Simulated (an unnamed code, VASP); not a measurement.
# Cross-check of La3TlC between VASP and the unnamed code, part 3 of 3

Aim: how closely do two programs agree when they are given the same cell, functional and k mesh? The cell is taken from a series of runs on this material, whose earlier steps may have relaxed, scaled, displaced or heated it; both programs get it as it stands.

VASP 6.6.1 and the unnamed code.

So far: Set-up; VASP: relaxation of cell and atoms, PBEsol, pair 1; the unnamed code: relaxation of cell and atoms, PBEsol, pair 1; Side by side; VASP: relaxation of cell and atoms, PBEsol, pair 2; the unnamed code: relaxation of cell and atoms, PBEsol, pair 2.

## (8) the unnamed code: relaxation of cell and atoms, PBEsol, pair 3

Level of this step: the unnamed code beside VASP: Kohn-Sham DFT, plane waves, PBEsol (unnamed code).

The relaxed volume is the usual yardstick between codes: in a stiff, nearly cubic crystal its relative difference is about their pressure difference at one cell divided by the bulk modulus. This pair takes another cell of the material, with 10 atoms against 5 for the pair before.

The cell is taken from a series of runs on this material, whose earlier steps may have relaxed, scaled, displaced or heated it; both programs get it as it stands.

input.yaml reads:

```yaml
crystal:
  lattice:
    - [10.3550884996, 0.0, 0.0]
    - [0.0, 5.1072814193, 0.0]
    - [0.0, 0.0, 5.1980712156]
  atoms:
    - { symbol: La, position: [0.25, 0.5, 0.005872516] }
    - { symbol: La, position: [0.75, 0.5, 0.994127484] }
    - { symbol: La, position: [0.25, 0.0, 0.5228070466] }
    - { symbol: La, position: [0.75, 0.0, 0.4771929534] }
    - { symbol: La, position: [0.5, 0.5, 0.5] }
    - { symbol: La, position: [0.0, 0.5, 0.5] }
    - { symbol: Tl, position: [0.0, 0.0, 0.0] }
    - { symbol: Tl, position: [0.5, 0.0, 0.0] }
    - { symbol: C, position: [0.25, 0.5, 0.4827976036] }
    - { symbol: C, position: [0.75, 0.5, 0.5172023964] }
kpoints:
  mp_grid: { grid: [4, 8, 8] }
hamiltonian:
  xc: pbesol
  pseudopotentials: { kind: paw, paw: { folder: soft_1 }, xc_functional: pbe }
scf:
  occupations: { method: methfessel_paxton, width: 0.2 }
output:
  forces: true
  stress: true
  eigenvalues: true
relax:
  adjacent_minimum: "off"
  f_tol: 0.001
  max_steps: 60
  cell: { stress_tol: 0.01 }
```

On the command line:

```bash
> dft run input.yaml --threads 4 --pin off --max-ram 10240MiB --backend cpu --events-out ev --progress --plain --runs-dir out
```

Numbers of over 12 decimals in the logs are rounded to 6 here.

The log of the run:

```text
[...]
Crystal: 10 atoms, lattice volume = 274.907 Å³
Basis set: ecut = 420 eV, 5395 PW (Γ), exchange–correlation on 144×72×72 points (8 copies of the dense FFT grid, shifted against one another)
Bands: 60, of which v1, the nominal top of the filled ones, is band 50 counted from 1 (49 counted from 0)
Symmetry: 8 space group operations
[...]
k-points: 75 of 256
[...]
- { symbol: La, position: [0.75, 0.5, 0.994127484] }
    - { symbol: La, position: [0.25, 0.0, 0.5228070466] }
    - { symbol: La, position: [0.75, 0.0, 0.477193] }
    - { symbol: La, position: [0.5, 0.5, 0.5] }
    - { symbol: La, position: [0.0, 0.5, 0.5] }
    - { symbol: Tl, position: [0.0, 0.0, 0.0] }
    - { symbol: Tl, position: [0.5, 0.0, 0.0] }
    - { symbol: C, position: [0.25, 0.5, 0.482798] }
    - { symbol: C, position: [0.75, 0.5, 0.5172023964] }
[key lines of the parts left out:]
SCF converged after 7 iterations
Free energy (F): -60060.457408 eV
Fermi energy:    11.208289 eV
P = ⅓ Tr σ = 0.0005 GPa (0.005 kbar)
```

Run time: 70 s. Hardware: 4 threads of Arm Neoverse V1, shared host; peak memory 1.4 GiB.

## (9) VASP: relaxation of cell and atoms, PBEsol, pair 3

The same cell, functional, mesh and smearing now go to VASP, with its own data sets.

INCAR reads:

```
SYSTEM = La3TlC
PREC = Accurate
ENCUT = 600
EDIFF = 1E-07
NELM = 200
ISMEAR = 1
SIGMA = 0.2
LREAL = .FALSE.
ALGO = Normal
GGA = PS
NBANDS = 62
LASPH = .TRUE.
LORBIT = 11
LWAVE = .FALSE.
LCHARG = .FALSE.
ISIF = 3
IBRION = 2
NSW = 80
EDIFFG = -0.005
GGA_COMPAT = .FALSE.
NELMIN = 4
LMAXMIX = 6
KPAR = 2
```

POSCAR reads:

```
La3TlC
1.0
   10.3550880000      0.0000000000      0.0000000000
    0.0000000000      5.1072810000      0.0000000000
    0.0000000000      0.0000000000      5.1980710000
La Tl C
6 2 2
Direct
    0.2500000000      0.5000000000      0.0058725631
    0.7500000000      0.5000000000      0.9941274369
    0.2500000000      0.0000000000      0.5228070182
    0.7500000000      0.0000000000      0.4771929818
    0.5000000000      0.5000000000      0.5000000000
    0.0000000000      0.5000000000      0.5000000000
    0.0000000000      0.0000000000      0.0000000000
    0.5000000000      0.0000000000      0.0000000000
    0.2500000000      0.5000000000      0.4827975609
    0.7500000000      0.5000000000      0.5172024391
```

KPOINTS reads:

```
Automatic mesh
0
Gamma
4 8 8
0 0 0
```

The projector-augmented-wave data sets are La, Tl_d and C (PBE family, release 64).

On the command line:

```bash
> mpirun -np 2 vasp_std
```

The log of the run:

```text
[banner, memory and clock lines left out]
running    2 mpi-ranks, on    1 nodes
[...]
[... a notice as in an earlier step ...]

 LDA part: xc-table for (Slater+PW92), standard interpolation
 POSCAR, INCAR and KPOINTS ok, starting setup
[...]
entering main loop
       N       E                     dE             d eps       ncg     rms          rms(c)
DAV:   1     0.144686564616E+04    0.14469E+04   -0.37852E+04  9308   0.256E+03
DAV:   2     0.490837620531E+03   -0.95603E+03   -0.91477E+03 12324   0.460E+02
DAV:   3     0.287526983359E+02   -0.46208E+03   -0.45312E+03 15628   0.309E+02
DAV:   4    -0.585492187139E+02   -0.87302E+02   -0.85369E+02 16618   0.181E+02
[...]
DAV:  22    -0.595842471774E+02   -0.11098E-06   -0.26122E-07  8456   0.354E-03    0.883E-04
DAV:  23    -0.595842470092E+02    0.16823E-06   -0.49440E-07  9392   0.434E-03    0.698E-04
DAV:  24    -0.595842469818E+02    0.27367E-07   -0.42821E-08  6480   0.281E-03
   1 F= -.59584247E+02 E0= -.59582640E+02  d E =-.595842E+02
[...]
N       E                     dE             d eps       ncg     rms          rms(c)
DAV:   1    -0.595845825503E+02   -0.33554E-03   -0.92624E-03 13218   0.534E-01    0.976E-02
DAV:   2    -0.595843096427E+02    0.27291E-03   -0.96944E-04 15736   0.229E-01    0.374E-02
DAV:   3    -0.595842541559E+02    0.55487E-04   -0.26828E-04 14160   0.978E-02    0.181E-02
DAV:   4    -0.595842543858E+02   -0.22984E-06   -0.25947E-05 17416   0.340E-02    0.107E-02
DAV:   5    -0.595842564284E+02   -0.20426E-05   -0.49252E-06 16456   0.129E-02    0.395E-03
DAV:   6    -0.595842576680E+02   -0.12397E-05   -0.23361E-06 15656   0.672E-03    0.199E-03
DAV:   7    -0.595842581508E+02   -0.48275E-06   -0.72010E-07 12432   0.491E-03    0.131E-03
DAV:   8    -0.595842586201E+02   -0.46928E-06   -0.38859E-07  9204   0.456E-03    0.461E-04
DAV:   9    -0.595842585990E+02    0.21035E-07   -0.68569E-08  6386   0.312E-03
   2 F= -.59584259E+02 E0= -.59582629E+02  d E =-.116172E-04
 trial-energy change:   -0.000012  1 .order   -0.000012   -0.000038    0.000013
 step:   0.7271(harm=  0.7427)  dis= 0.00017  next Energy=   -59.584260 (dE=-0.134E-04)
 reached required accuracy - stopping structural energy minimisation
```

OUTCAR, selected parts (step 9):

```text
  Total        0.0212932      0.0309707      0.0198406      0.0000000      0.0000000      0.0000000
  in kB        0.1241840      0.1806237      0.1157123      0.0000000      0.0000000      0.0000000
  external PRESSURE =       0.1401733 kB  Pullay stress =       0.0000000 kB

 POSITION                                       TOTAL-FORCE (eV/Angst)
 -----------------------------------------------------------------------------------
      2.58809      2.55320      0.03050         0.000000      0.000000     -0.002180
      7.76428      2.55320      5.16625        -0.000000      0.000000      0.002180
      2.58809      0.00000      2.71666         0.000000      0.000000     -0.003333
      7.76428      0.00000      2.48009        -0.000000      0.000000      0.003333
      5.17619      2.55320      2.59838        -0.000000      0.000000      0.000000
     -0.00000      2.55320      2.59838        -0.000000      0.000000      0.000000
      0.00000      0.00000      0.00000        -0.000000      0.000000      0.000000
      5.17619      0.00000      0.00000        -0.000000      0.000000      0.000000
      2.58809      2.55320      2.50917        -0.000000      0.000000      0.003589
      7.76428      2.55320      2.68759         0.000000     -0.000000     -0.003589
 -----------------------------------------------------------------------------------
    total drift:                                0.000000     -0.000000      0.000000

  FREE ENERGIE OF THE ION-ELECTRON SYSTEM (eV)
  ---------------------------------------------------
  free  energy   TOTEN  =       -59.5842585990 eV

  energy  without entropy=      -59.5793711479  energy(sigma->0) =      -59.58262945

[... 1 part as in an earlier step ...]

[... 3 further parts left out ...]
[key lines of the parts left out:]
E-fermi :   7.7125
```

The run keeps the 8 symmetry operations of its start, so it cannot find a distortion of lower symmetry.

## (10) Side by side

Both answers:

| quantity | unnamed code | VASP | difference |
| --- | --- | --- | --- |
| volume (Å³) | 274.91 | 274.72 | +0.07 % |
| edge a after relaxation, in the typed setting (Å) | 10.355 | 10.352 | +0.03 % |
| edge b after relaxation, in the typed setting (Å) | 5.107 | 5.106 | +0.02 % |
| edge c after relaxation, in the typed setting (Å) | 5.198 | 5.197 | +0.03 % |

## (11) Results

| Item | Value |
| --- | --- |
| difference in volume (relaxation of cell and atoms, PBEsol, pair 1) | 0.062 % |
| difference in volume (relaxation of cell and atoms, PBEsol, pair 2) | 0.044 % |
| difference in volume (relaxation of cell and atoms, PBEsol, pair 3) | 0.069 % |

In words: The difference in volume is 0.069 % (relaxation of cell and atoms, PBEsol, pair 3), within the 1.2 % picked in this series as the mark of a large difference, as far as the stopping tolerances let one tell. Such differences can come from data sets, numerical settings and the points named under the comparisons, not from the functional's error against experiment.

[Lines on the potential files, build, host, timing and source positions are cut from VASP's logs without a mark.]

[Logs are printed without paths, hosts, clocks, repeated set-up lines and the standing remarks that a program may print on its own settings, such as how far it seeks lower states.]

[Hosts, paths, dates, database ids (printed as entryN), source tags and the programs' standing remarks are cut or masked in the printed files.]

[VASP runs that did not converge can be left out without a line of their own.]
